In zincblende InAs each indium atom is bonded to four arsenic atoms and each arsenic to four indium, in bonds that are largely covalent. Two quantities test how well a calculation describes them. The E1 gap separates the highest filled from the lowest empty level near L, on the zone boundary along a bond direction. In the transverse optical (TO) mode the two sublattices move against each other.

Both were measured on bulk InAs in "Strain induced band alignment in wurtzite-zincblende InAs heterostructured nanowires" (2015, arXiv:1505.05306). The E1 value is the laser energy at which the TO Raman line is strongest at room temperature. Only discrete laser lines were used, and the highest, 2.607 eV, lies just above the maximum. The usual room-temperature E1, recalled, is about 2.5 eV, so the resonance may sit slightly high. The TO position accompanies a fit to a spectrum taken at 100 K, in whole wavenumbers and with no error stated; the paper sets a literature reference beside it, so it may be quoted rather than newly read.

For the gap, LDA and PBE serve as quick baselines expected to fall short, and r2SCAN should recover part of the deficit. TB-mBJ is a potential built for gaps, while HSE06 and PBE0 add exact exchange, generally at much higher cost. Spin-orbit coupling (SOC) splits the valence top at L. All gaps were computed with VASP at the PBEsol cell, $a = 6.091$ Å, so the levels share one geometry. They don't share one k mesh: it is 8×8×8 for HSE06 and PBE0, 4×4×4 for HSE06 with SOC and 10×10×10 for the rest.

| quantity | level | computed | measured | computed − measured | CPU time in min (processor) |
| --- | --- | --- | --- | --- | --- |
| E1 gap (direct gap at L) (eV) | LDA at the PBEsol cell | 1.73 | 2.56 ± 0.02 | −0.83 (−32.4 %) | 1.8 (Xeon 8559C) |
|  | PBE at the PBEsol cell | 1.87 |  | −0.69 (−27.1 %) | 2.1 (Xeon 8559C) |
|  | PBE+SOC at the PBEsol cell | 1.75 |  | −0.81 (−31.7 %) | 14 (Xeon 8559C) |
|  | r2SCAN at the PBEsol cell | 2.25 |  | −0.31 (−12.0 %) | 5.7 (Xeon 8559C) |
|  | TB-mBJ at the PBEsol cell | 2.50 |  | −0.062 (−2.4 %) | 3 (Xeon 8559C) |
|  | TB-mBJ+SOC at the PBEsol cell | 2.39 |  | −0.17 (−6.8 %) | 40 (Xeon 8559C) |
|  | HSE06 at the PBEsol cell, 8×8×8 mesh | 2.65 |  | +0.086 (+3.4 %) | 93 (EPYC 9R45) |
|  | HSE06+SOC at the PBEsol cell, 4×4×4 mesh | 2.54 |  | −0.015 (−0.6 %) | 68 (Xeon 8259CL) |
|  | PBE0 at the PBEsol cell, 8×8×8 mesh | 3.26 |  | +0.70 (+27.2 %) | 86 (EPYC 9R45) |
| TO Raman mode (T2) (cm⁻¹) | LDA | 212.8 | 217 | −4.2 (−1.9 %) | 7.2 (EPYC 7R13) |
|  | PBE | 197.2 |  | −19.8 (−9.1 %) | 22 (Xeon 8375C) |
|  | PBEsol | 207.0 |  | −10.0 (−4.6 %) | 12 (EPYC 7R13) |
|  | r2SCAN | 210.1 |  | −6.9 (−3.2 %) | 23 (Xeon 8488C) |

Every level puts the TO mode too low, and anharmonicity makes the miss slightly worse, because it lowers the measured frequency below the harmonic one. Much of the spread probably comes from the cells: from LDA to PBE the volume grows by 8.0 % and the frequency falls by about 7 %. LDA comes closest partly because its lattice constant, 6.032 Å, is shorter than the usual 6.06 Å (recalled). r2SCAN stays within 3 cm⁻¹ of LDA in a cell about 4 % larger, so volume alone doesn't set the frequency.

LDA, PBE and PBEsol also leave the crystal gapless, yet ran with a semiconductor's mesh and narrow smearing. This probably softens the mode, by up to a few per cent, which is as large as LDA's miss and a good part of PBEsol's. These three rows, and their comparison with r2SCAN, are therefore less firm than they look; a denser mesh would test that. The measured LO mode has no computed partner, since it needs Born charges and a dielectric constant, which no linear-response run supplies for r2SCAN and which are unreliable at levels that close the gap.

The LDA run relaxes the cell, then displaces the atoms (`IBRION = 6`). The mode is the threefold line at 212.82 cm⁻¹; the acoustic modes below it are zero to within 0.1 cm⁻¹, as they should be.

The input:

```
=== INCAR.step1 ===
SYSTEM = InAs
PREC = Accurate
ENCUT = 600
EDIFF = 1E-8
ISMEAR = 0
SIGMA = 0.03
LREAL = .FALSE.
LASPH = .TRUE.
NELM = 80
ALGO = Normal
ISIF = 3
LWAVE = .FALSE.
LCHARG = .FALSE.
IBRION = 2
NSW = 40
EDIFFG = -0.002
=== INCAR.step2 ===
SYSTEM = InAs
PREC = Accurate
ENCUT = 600
EDIFF = 1E-8
ISMEAR = 0
SIGMA = 0.03
LREAL = .FALSE.
LASPH = .TRUE.
NELM = 80
ALGO = Normal
ISIF = 2
LWAVE = .FALSE.
LCHARG = .FALSE.
IBRION = 6
NFREE = 2
POTIM = 0.015
NSW = 1
=== KPOINTS ===
regular mesh
0
G
  10 10 10
  0 0 0
=== POSCAR at the start ===
InAs
1.0
    0.0000000000      3.0160780147      3.0160780147
    3.0160780147      0.0000000000      3.0160780147
    3.0160780147      3.0160780147      0.0000000000
  In              As
     1     1
Direct
     0.0000000000000000    0.0000000000000000    0.0000000000000000
     0.2500000000000000    0.2500000000000000    0.2500000000000000
=== PAW datasets ===
In_d As (LDA set)
[the cell comes from an earlier relaxation]
```

Command:

```
cp INCAR.step1 INCAR
mpirun -np 1 vasp_std > vasp.out
cp CONTCAR POSCAR
cp INCAR.step2 INCAR
mpirun -np 1 vasp_std > vasp.out
```

What it prints ([...] marks what is left out):

```
--- OSZICAR ---
[last line of the first step]
   1 F= -.90290703E+01 E0= -.90290471E+01  d E =-.902907E+01
--- OUTCAR ---
 Subroutine INISYM returns: Found 24 space group operations
 Found     47 irreducible k-points:
   k-points           NKPTS =     47   k-points in BZ     NKDIM =     47   number of bands    NBANDS=     13
[...]
   1 f  =    6.380216 THz    40.088079 2PiTHz  212.821093 cm-1    26.386441 meV
   2 f  =    6.380216 THz    40.088079 2PiTHz  212.821093 cm-1    26.386441 meV
   3 f  =    6.380216 THz    40.088079 2PiTHz  212.821093 cm-1    26.386441 meV
   4 f/i=    0.002823 THz     0.017739 2PiTHz    0.094174 cm-1     0.011676 meV
   5 f/i=    0.002823 THz     0.017739 2PiTHz    0.094174 cm-1     0.011676 meV
   6 f/i=    0.002823 THz     0.017739 2PiTHz    0.094174 cm-1     0.011676 meV
```

The run used 7.2 min of wall time (7.2 min of CPU time) on 1 MPI rank of AMD EPYC 7R13 (Zen 3), shared host; peak memory 0.35 GiB.

For the E1 gap, LDA and PBE fail by 0.7 to 0.8 eV, r2SCAN by 0.31 eV, and PBE0 overshoots by 0.70 eV. TB-mBJ without SOC looks good partly because a term is missing: including it lowers the gap by 0.11 eV, much as in PBE, and raises the cost from 3 to 40 CPU minutes on the same processor type and mesh.

In the HSE06 run with SOC, `LHFCALC` switches on exact exchange and `LSORBIT` the spin-orbit coupling. The gap is read in the L row, between 2.9820 and 5.5265 eV; the pair at 2.7156 eV shows a valence splitting of 0.27 eV.

The input:

```
=== INCAR.step1 ===
  PREC = Accurate
  ENCUT = 520
  EDIFF = 1E-5
  ISMEAR = 0
  SIGMA = 0.03
  LREAL = F
  LASPH = T
  NELM = 80
  ALGO = Normal
  ISIF = 2
  LWAVE = T
  LCHARG = F
  MAGMOM = 0 0 0 0 0 0
  LORBIT = 11
  LSORBIT = T
  GGA_COMPAT = F
  KPAR = 4
  GGA = PE
=== INCAR.step2 ===
  PREC = Accurate
  ENCUT = 520
  EDIFF = 1E-6
  ISMEAR = 0
  SIGMA = 0.03
  LREAL = F
  LASPH = T
  NELM = 80
  ALGO = Normal
  ISIF = 2
  LWAVE = F
  LCHARG = F
  MAGMOM = 0 0 0 0 0 0
  LORBIT = 11
  LSORBIT = T
  GGA_COMPAT = F
  GGA = PE
  LHFCALC = T
  HFSCREEN = 0.2
  PRECFOCK = Fast
  KPAR = 4
  ISTART = 1
=== KPOINTS ===
regular mesh
0
Gamma
  4 4 4
=== KPOINTS_OPT (laid for the last step alone) ===
explicit points
6
Reciprocal
 0.0000000000  0.0000000000  0.0000000000 1
 0.3750000000  0.3750000000  0.7500000000 1
 0.5000000000  0.5000000000  0.5000000000 1
 0.6250000000  0.2500000000  0.6250000000 1
 0.5000000000  0.2500000000  0.7500000000 1
 0.5000000000  0.0000000000  0.5000000000 1
=== POSCAR ===
InAs
1.0
    0.0000000000      3.0454540631      3.0454540631
    3.0454540631      0.0000000000      3.0454540631
    3.0454540631      3.0454540631      0.0000000000
  In              As
     1     1
Direct
     0.0000000000000000    0.0000000000000000    0.0000000000000000
     0.2500000000000000    0.2500000000000000    0.2500000000000000
=== PAW datasets ===
In_d As (PBE set)
[the cell comes from an earlier relaxation]
```

Launched with:

```
cp INCAR.step1 INCAR
mpirun -np 4 vasp_ncl > vasp.out
cp INCAR.step2 INCAR
mpirun -np 4 vasp_ncl > vasp.out
```

Output ([...] marks what is left out):

```
--- OSZICAR ---
N       E                     dE             d eps       ncg     rms          rms(c)
[...]
DAV:   8    -0.918468270520E+01    0.29445E-05   -0.21410E-06   498   0.163E-02    0.213E-01
DAV:   9    -0.918468231948E+01    0.38572E-06   -0.95448E-07   476   0.975E-03
   1 F= -.91846823E+01 E0= -.91846823E+01  d E =-.375566E-15  mag=    -0.0000    -0.0000    -0.0000
--- OUTCAR ---
 Subroutine INISYM returns: Found 24 space group operations
 Found     10 irreducible k-points:
   k-points           NKPTS =     10   k-points in BZ     NKDIM =     64   number of bands    NBANDS=     26
[...]
 Fermi energy:         4.1711366072
[...]
 val. band max:        4.0124705655   @ k =   0.0000   0.0000   0.0000
 cond. band min:       4.3596747700   @ k =   0.0000   0.0000   0.0000
 fundamental gap:      0.3472042045
[...]
 magnetization (x)
# of ion       s       p       d       tot
    1        0.000  -0.000  -0.000  -0.000
    2       -0.000   0.000  -0.000   0.000
tot         -0.000   0.000  -0.000   0.000
[...]
[levels in eV at the symmetry points, from vasprun.xml: the highest filled | the lowest empty]
  Γ     3.6383   3.6383   4.0126   4.0126   4.0126   4.0126  |   4.3595   4.3595   8.2665   8.2665
  K    -2.2039  -2.1481   0.4568   0.4585   1.8381   1.8423  |   6.6789   6.6810   8.9318   8.9846
  L    -2.2447  -2.2447   2.7156   2.7156   2.9820   2.9820  |   5.5265   5.5265   9.2626   9.2626
  U    -2.2039  -2.1481   0.4568   0.4585   1.8381   1.8423  |   6.6789   6.6810   8.9318   8.9846
  W    -2.1989  -2.1356   0.7301   0.8347   0.8425   0.9685  |   8.8119   8.8889   8.9569   9.0352
  X    -2.3300  -2.3300   1.4286   1.4286   1.4458   1.4458  |   6.0711   6.0711   6.6425   6.6425
  valence top 4.0126, conduction bottom 4.3595 over the mesh and all further points
```

The run used 17 min of wall time (68 min of CPU time) on 4 MPI ranks of Intel Xeon Platinum 8259CL at 2.50GHz (Skylake/Cascade Lake), shared host; peak memory 0.41 GiB.

Its miss of −0.015 eV is smaller than the comparison can resolve. Vibrations at room temperature close such gaps by roughly 0.1 eV (recalled; the paper plots the bulk resonance against temperature but lists no values), and electron–hole attraction lowers the resonance further, so a static calculation should land above the measured value. Against that, the PBEsol cell is about 0.5 % too long, which probably lowers the computed gap by several hundredths of an eV. The mesh is also coarser than in HSE06 without SOC, so the difference between those two rows is not purely spin-orbit.

The paper's own HSE06 calculation gives 2.568 eV at $a = 6.040$ Å, but with the exchange fraction set to 0.18 to reproduce the experimental bulk gap, and with no mention of spin-orbit coupling. It is therefore not an independent check on standard HSE06.

The fundamental gap at Γ, about 0.42 eV in the cold (recalled; the paper cites 0.37 eV without a temperature), is a useful second check. LDA and PBE, the latter with or without SOC, give 0.00 eV, a plain failure: they are expected to invert the bands there, though an unsigned gap can't show it. r2SCAN gives 0.13 eV and PBE0 0.91 eV. TB-mBJ gives 0.60 eV, or 0.50 eV with SOC, too wide at Γ while its SOC value at L is too narrow. HSE06 gives 0.41 eV, or 0.35 eV with SOC on the coarser mesh, so here too the difference is not purely spin-orbit. Taking a third of that run's 0.37 eV valence splitting at Γ from the 8×8×8 gap leaves about 0.29 eV, so the coarse mesh flatters HSE06 here. That is 0.13 eV below 0.42 eV, while TB-mBJ with SOC lies 0.08 eV above. Only the long cell, which should lower both, tips this check towards HSE06; r2SCAN's gap, for scale, drops from 0.13 to 0.08 eV between $a = 6.091$ and 6.110 Å.

For E1 in InAs, HSE06 with SOC is therefore the level to take; for similar arsenides it is a reasonable first choice, though one compound can't prove it. These numbers don't separate it from HSE06 without SOC; the splitting at L is the reason to include the coupling. An 8×8×8 run with SOC would show how much of the close agreement is owed to the mesh.

1 further measured value of the paper is not compared: no like quantity was computed, the conditions lie outside the computed range, the units could not be converted, or the value follows from others.
